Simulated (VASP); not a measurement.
# CaZrF6 (Fm-3m) in VASP: notebook, part 2 of 2

VASP 6.6.1. The steps go on from the part before.

## 3. Single point, PBEsol

Contents of INCAR:

```
PREC = Accurate
ENCUT = 520
EDIFF = 1E-6
ISMEAR = 0
SIGMA = 0.05
LREAL = F
LASPH = T
NELM = 60
ALGO = Normal
ISIF = 2
LWAVE = F
LCHARG = F
GGA = PS
NBANDS = 42
```

Contents of KPOINTS:

```
Automatic mesh
0
Gamma
  6 6 6
```

Contents of POSCAR:

```
CaZrF6
1.0
    0.0000000000      4.2554424699      4.2554424699
    4.2554424699      0.0000000000      4.2554424699
    4.2554424699      4.2554424699      0.0000000000
Ca Zr F
1 1 6
Direct
    0.5000000000      0.5000000000      0.5000000000
    0.0000000000      0.0000000000      0.0000000000
    0.7638600580      0.2361399420      0.2361399420
    0.2361399420      0.7638600580      0.7638600580
    0.2361399420      0.7638600580      0.2361399420
    0.7638600580      0.2361399420      0.7638600580
    0.2361399420      0.2361399420      0.7638600580
    0.7638600580      0.7638600580      0.2361399420
```

Potentials or basis: VASP PAW PBE potentials, release 64 (Ca_sv, Zr_sv, F).

Run with:

```
> cat potpaw_PBE.64/Ca_sv/POTCAR potpaw_PBE.64/Zr_sv/POTCAR potpaw_PBE.64/F/POTCAR > POTCAR
> mpirun -np 1 vasp_std > vasp.out
```

OUTCAR:

```text
PREC = Accurate
   ENCUT = 520
   EDIFF = 1E-6
   ISMEAR = 0
   LREAL = F
   LASPH = T
   NELM = 60
   ISIF = 2
   GGA = PS

 ion  position               nearest neighbor table
   1  0.500  0.500  0.500-   3 2.25   4 2.25   5 2.25   6 2.25   7 2.25   8 2.25
   2  0.000  0.000  0.000-   3 2.01   4 2.01   5 2.01   6 2.01   7 2.01   8 2.01
   3  0.764  0.236  0.236-   2 2.01   1 2.25
   4  0.236  0.764  0.764-   2 2.01   1 2.25
   5  0.236  0.764  0.236-   2 2.01   1 2.25
   6  0.764  0.236  0.764-   2 2.01   1 2.25
   7  0.236  0.236  0.764-   2 2.01   1 2.25
   8  0.764  0.764  0.236-   2 2.01   1 2.25
[... 921 lines left out ...]
  Total        0.1982122      0.1982122      0.1982122     -0.0000000      0.0000000      0.0000000
  in kB        2.0605198      2.0605198      2.0605198     -0.0000000      0.0000000      0.0000000
  external PRESSURE =       2.0605198 kB  Pullay stress =       0.0000000 kB

 VOLUME and BASIS-vectors are now :
 -----------------------------------------------------------------------------
  energy-cutoff  :      520.00
  volume of cell :      154.12
      direct lattice vectors                 reciprocal lattice vectors
     0.000000000  4.255442470  4.255442470    -0.117496595  0.117496595  0.117496595
     4.255442470  0.000000000  4.255442470     0.117496595 -0.117496595  0.117496595
     4.255442470  4.255442470  0.000000000     0.117496595  0.117496595 -0.117496595

 POSITION                                       TOTAL-FORCE (eV/Angst)
 -----------------------------------------------------------------------------------
      4.25544      4.25544      4.25544         0.000000      0.000000      0.000000
      0.00000      0.00000      0.00000         0.000000      0.000000      0.000000
      2.00976      4.25544      4.25544         0.039875      0.000000      0.000000
      6.50113      4.25544      4.25544        -0.039875      0.000000      0.000000
      4.25544      2.00976      4.25544         0.000000      0.039875      0.000000
      4.25544      6.50113      4.25544         0.000000     -0.039875      0.000000
      4.25544      4.25544      2.00976         0.000000      0.000000      0.039875
      4.25544      4.25544      6.50113         0.000000      0.000000     -0.039875
 -----------------------------------------------------------------------------------
    total drift:                                0.000000      0.000000      0.000000

  FREE ENERGIE OF THE ION-ELECTRON SYSTEM (eV)
  ---------------------------------------------------
  free  energy   TOTEN  =       -53.6741055339 eV

  energy  without entropy=      -53.6741055339  energy(sigma->0) =      -53.67410553
```

OSZICAR:

```text
N       E                     dE             d eps       ncg     rms          rms(c)
DAV:   1     0.643479745995E+03    0.64348E+03   -0.34454E+04  1344   0.146E+03
DAV:   2    -0.989199641327E+01   -0.65337E+03   -0.63447E+03  1724   0.399E+02
DAV:   3    -0.574517086918E+02   -0.47560E+02   -0.47343E+02  1758   0.114E+02
DAV:   4    -0.598515747633E+02   -0.23999E+01   -0.23969E+01  2310   0.179E+01
DAV:   5    -0.598855315519E+02   -0.33957E-01   -0.33954E-01  1626   0.209E+00    0.299E+01
DAV:   6    -0.535636079623E+02    0.63219E+01   -0.24639E+01  1488   0.310E+01    0.137E+01
DAV:   7    -0.536346578226E+02   -0.71050E-01   -0.24913E+00  1894   0.764E+00    0.718E+00
DAV:   8    -0.536724062142E+02   -0.37748E-01   -0.36216E-01  1660   0.399E+00    0.953E-01
DAV:   9    -0.536667252033E+02    0.56810E-02   -0.12807E-01  1664   0.202E+00    0.428E-01
DAV:  10    -0.536736807107E+02   -0.69555E-02   -0.21443E-02  1522   0.116E+00    0.300E-01
DAV:  11    -0.536735247316E+02    0.15598E-03   -0.34811E-03  1658   0.499E-01    0.176E-01
DAV:  12    -0.536741051767E+02   -0.58045E-03   -0.61887E-04  1392   0.181E-01    0.323E-02
DAV:  13    -0.536741051529E+02    0.23832E-07   -0.49841E-05  1788   0.442E-02    0.815E-03
DAV:  14    -0.536741055339E+02   -0.38102E-06   -0.59487E-06  1690   0.124E-02
   1 F= -.53674106E+02 E0= -.53674106E+02  d E =-.811010E-15
```

It took 52 s on 1 thread of Intel Xeon 6975P-C (Granite Rapids), shared host; peak memory 0.36 GiB.

What came out:

* Free energy: -53.6741 eV
* Pressure: 0.2 GPa
* Largest force: 0.040 eV/Å
* Band gap on the k mesh: 7.00 eV

Forces in eV/Å, atoms in the order of the input:
```
Ca   0.000  0.000  0.000
Zr   0.000  0.000  0.000
F    0.040  0.000  0.000
F   -0.040  0.000  0.000
F    0.000  0.040  0.000
F    0.000 -0.040  0.000
F    0.000  0.000  0.040
F    0.000  0.000 -0.040
```

Caveat: the PAW data sets were made with another functional, which shifts forces and pressure a little. A k mesh can miss the band edges.

## 4. Relaxation of cell and atoms, PBEsol

This run uses another cell than the first one, of 19.44 Å³/atom.

Contents of INCAR:

```
PREC = Accurate
ENCUT = 600
EDIFF = 1E-6
ISMEAR = 0
SIGMA = 0.02
LREAL = F
LASPH = T
NELM = 60
ALGO = Normal
ISIF = 3
LWAVE = F
LCHARG = F
GGA = PS
IBRION = 2
NSW = 100
EDIFFG = -0.005
```

Contents of KPOINTS:

```
regular mesh
0
Gamma
  6 6 6
```

Contents of POSCAR:

```
CaZrF6
1.0
    0.0000000000      4.2683495000      4.2683495000
    4.2683495000      0.0000000000      4.2683495000
    4.2683495000      4.2683495000      0.0000000000
Ca Zr F
1 1 6
Direct
    0.5000000000      0.5000000000      0.5000000000
    0.0000000000      0.0000000000      0.0000000000
    0.7638121100      0.2361878900      0.2361878900
    0.2361878900      0.7638121100      0.7638121100
    0.2361878900      0.7638121100      0.2361878900
    0.7638121100      0.2361878900      0.7638121100
    0.2361878900      0.2361878900      0.7638121100
    0.7638121100      0.7638121100      0.2361878900
```

Run with:

```
> cat potpaw_PBE.64/Ca_sv/POTCAR potpaw_PBE.64/Zr_sv/POTCAR potpaw_PBE.64/F/POTCAR > POTCAR
> mpirun -np 1 vasp_std > vasp.out
```

Wall time 2.8 min (1 thread of Intel Xeon 6975P-C (Granite Rapids), shared host); peak memory 0.39 GiB.

The run converged. Its results:

* Free energy: -53.6901 eV
* Relaxed volume: 19.28 Å³/atom
* Relaxed cell: a = 6.020 Å, b = 6.020 Å, c = 6.020 Å, α = 60.00°, β = 60.00°, γ = 60.00°
* Space group after relaxing (to 0.1 Å): Fm-3m (No. 225)
* Energy gained by relaxing: 0.3 meV/atom
* Ionic steps: 5
* Pressure after relaxing: 0.0 GPa
* Band gap on the k mesh: 6.98 eV

The path:
| step | energy change (eV) | largest force (eV/Å) | pressure (GPa) | volume (Å³) |
| --- | --- | --- | --- | --- |
| 1 | 0.0000 | 0.0622 | -0.63 | 155.53 |
| 2 | -0.0004 | 0.1287 | 0.45 | 153.82 |
| 3 | -0.0021 | 0.0378 | -0.06 | 154.62 |
| 4 | -0.0024 | 0.0134 | -0.02 | 154.37 |
| 5 | -0.0024 | 0.0009 | 0.00 | 154.23 |

Final structure:
```yaml
crystal:
  lattice:
    - [0.00000, 4.25643, 4.25643]
    - [4.25643, 0.00000, 4.25643]
    - [4.25643, 4.25643, 0.00000]
  atoms:
    - { symbol: Ca, position: [0.50000, 0.50000, 0.50000] }
    - { symbol: Zr, position: [0.00000, 0.00000, 0.00000] }
    - { symbol: F, position: [0.76372, 0.23628, 0.23628] }
    - { symbol: F, position: [0.23628, 0.76372, 0.76372] }
    - { symbol: F, position: [0.23628, 0.76372, 0.23628] }
    - { symbol: F, position: [0.76372, 0.23628, 0.76372] }
    - { symbol: F, position: [0.23628, 0.23628, 0.76372] }
    - { symbol: F, position: [0.76372, 0.76372, 0.23628] }
```

Levels at points of the mesh, in eV from the valence-band top:
| k point | band 29 | band 30 | band 31 | band 32 | band 33 | band 34 | band 35 | band 36 |
| --- | --- | --- | --- | --- | --- | --- | --- | --- |
| (0.00, 0.00, 0.00) | -0.50 | 0.00 | 0.00 | 0.00 | 6.98 | 6.98 | 6.98 | 7.63 |
| (0.50, 0.00, 0.00) | -0.36 | -0.21 | -0.21 | -0.15 | 7.19 | 7.23 | 7.23 | 9.50 |
| (0.50, 0.50, 0.00) | -0.49 | -0.49 | -0.49 | 0.00 | 7.01 | 7.28 | 7.28 | 9.71 |

Caveat: the PAW data sets were made with another functional, which shifts forces and pressure a little. A k mesh can miss the band edges.

## 5. The runs side by side

| task | cell | cutoff (eV) | smearing | gap on the mesh (eV) | pressure (GPa) | largest force (eV/Å) |
| --- | --- | --- | --- | --- | --- | --- |
| single point | a = 6.018 Å, angles 60.0°, 8 atoms | 520 | gaussian 0.02 eV | 7.00 | 0.2 | 0.04 |
| single point | a = 6.018 Å, angles 60.0°, 8 atoms | 520 | gaussian 0.05 eV | 7.00 | 0.2 | 0.04 |
| relaxation of cell and atoms | relaxed from a = 6.036 Å, angles 60.0°, 8 atoms | 600 | gaussian 0.02 eV | 6.98 | 0.0 | - |

Alike in all rows: level PBEsol; potentials or basis VASP PAW PBE potentials, release 64 (Ca_sv, Zr_sv, F); no spin polarisation; k mesh 6 × 6 × 6.

Caveats: the PAW data sets were made with another functional, which shifts forces and pressure a little.

Total energies depend on the potentials used, so only differences within one code and one set of settings carry meaning.
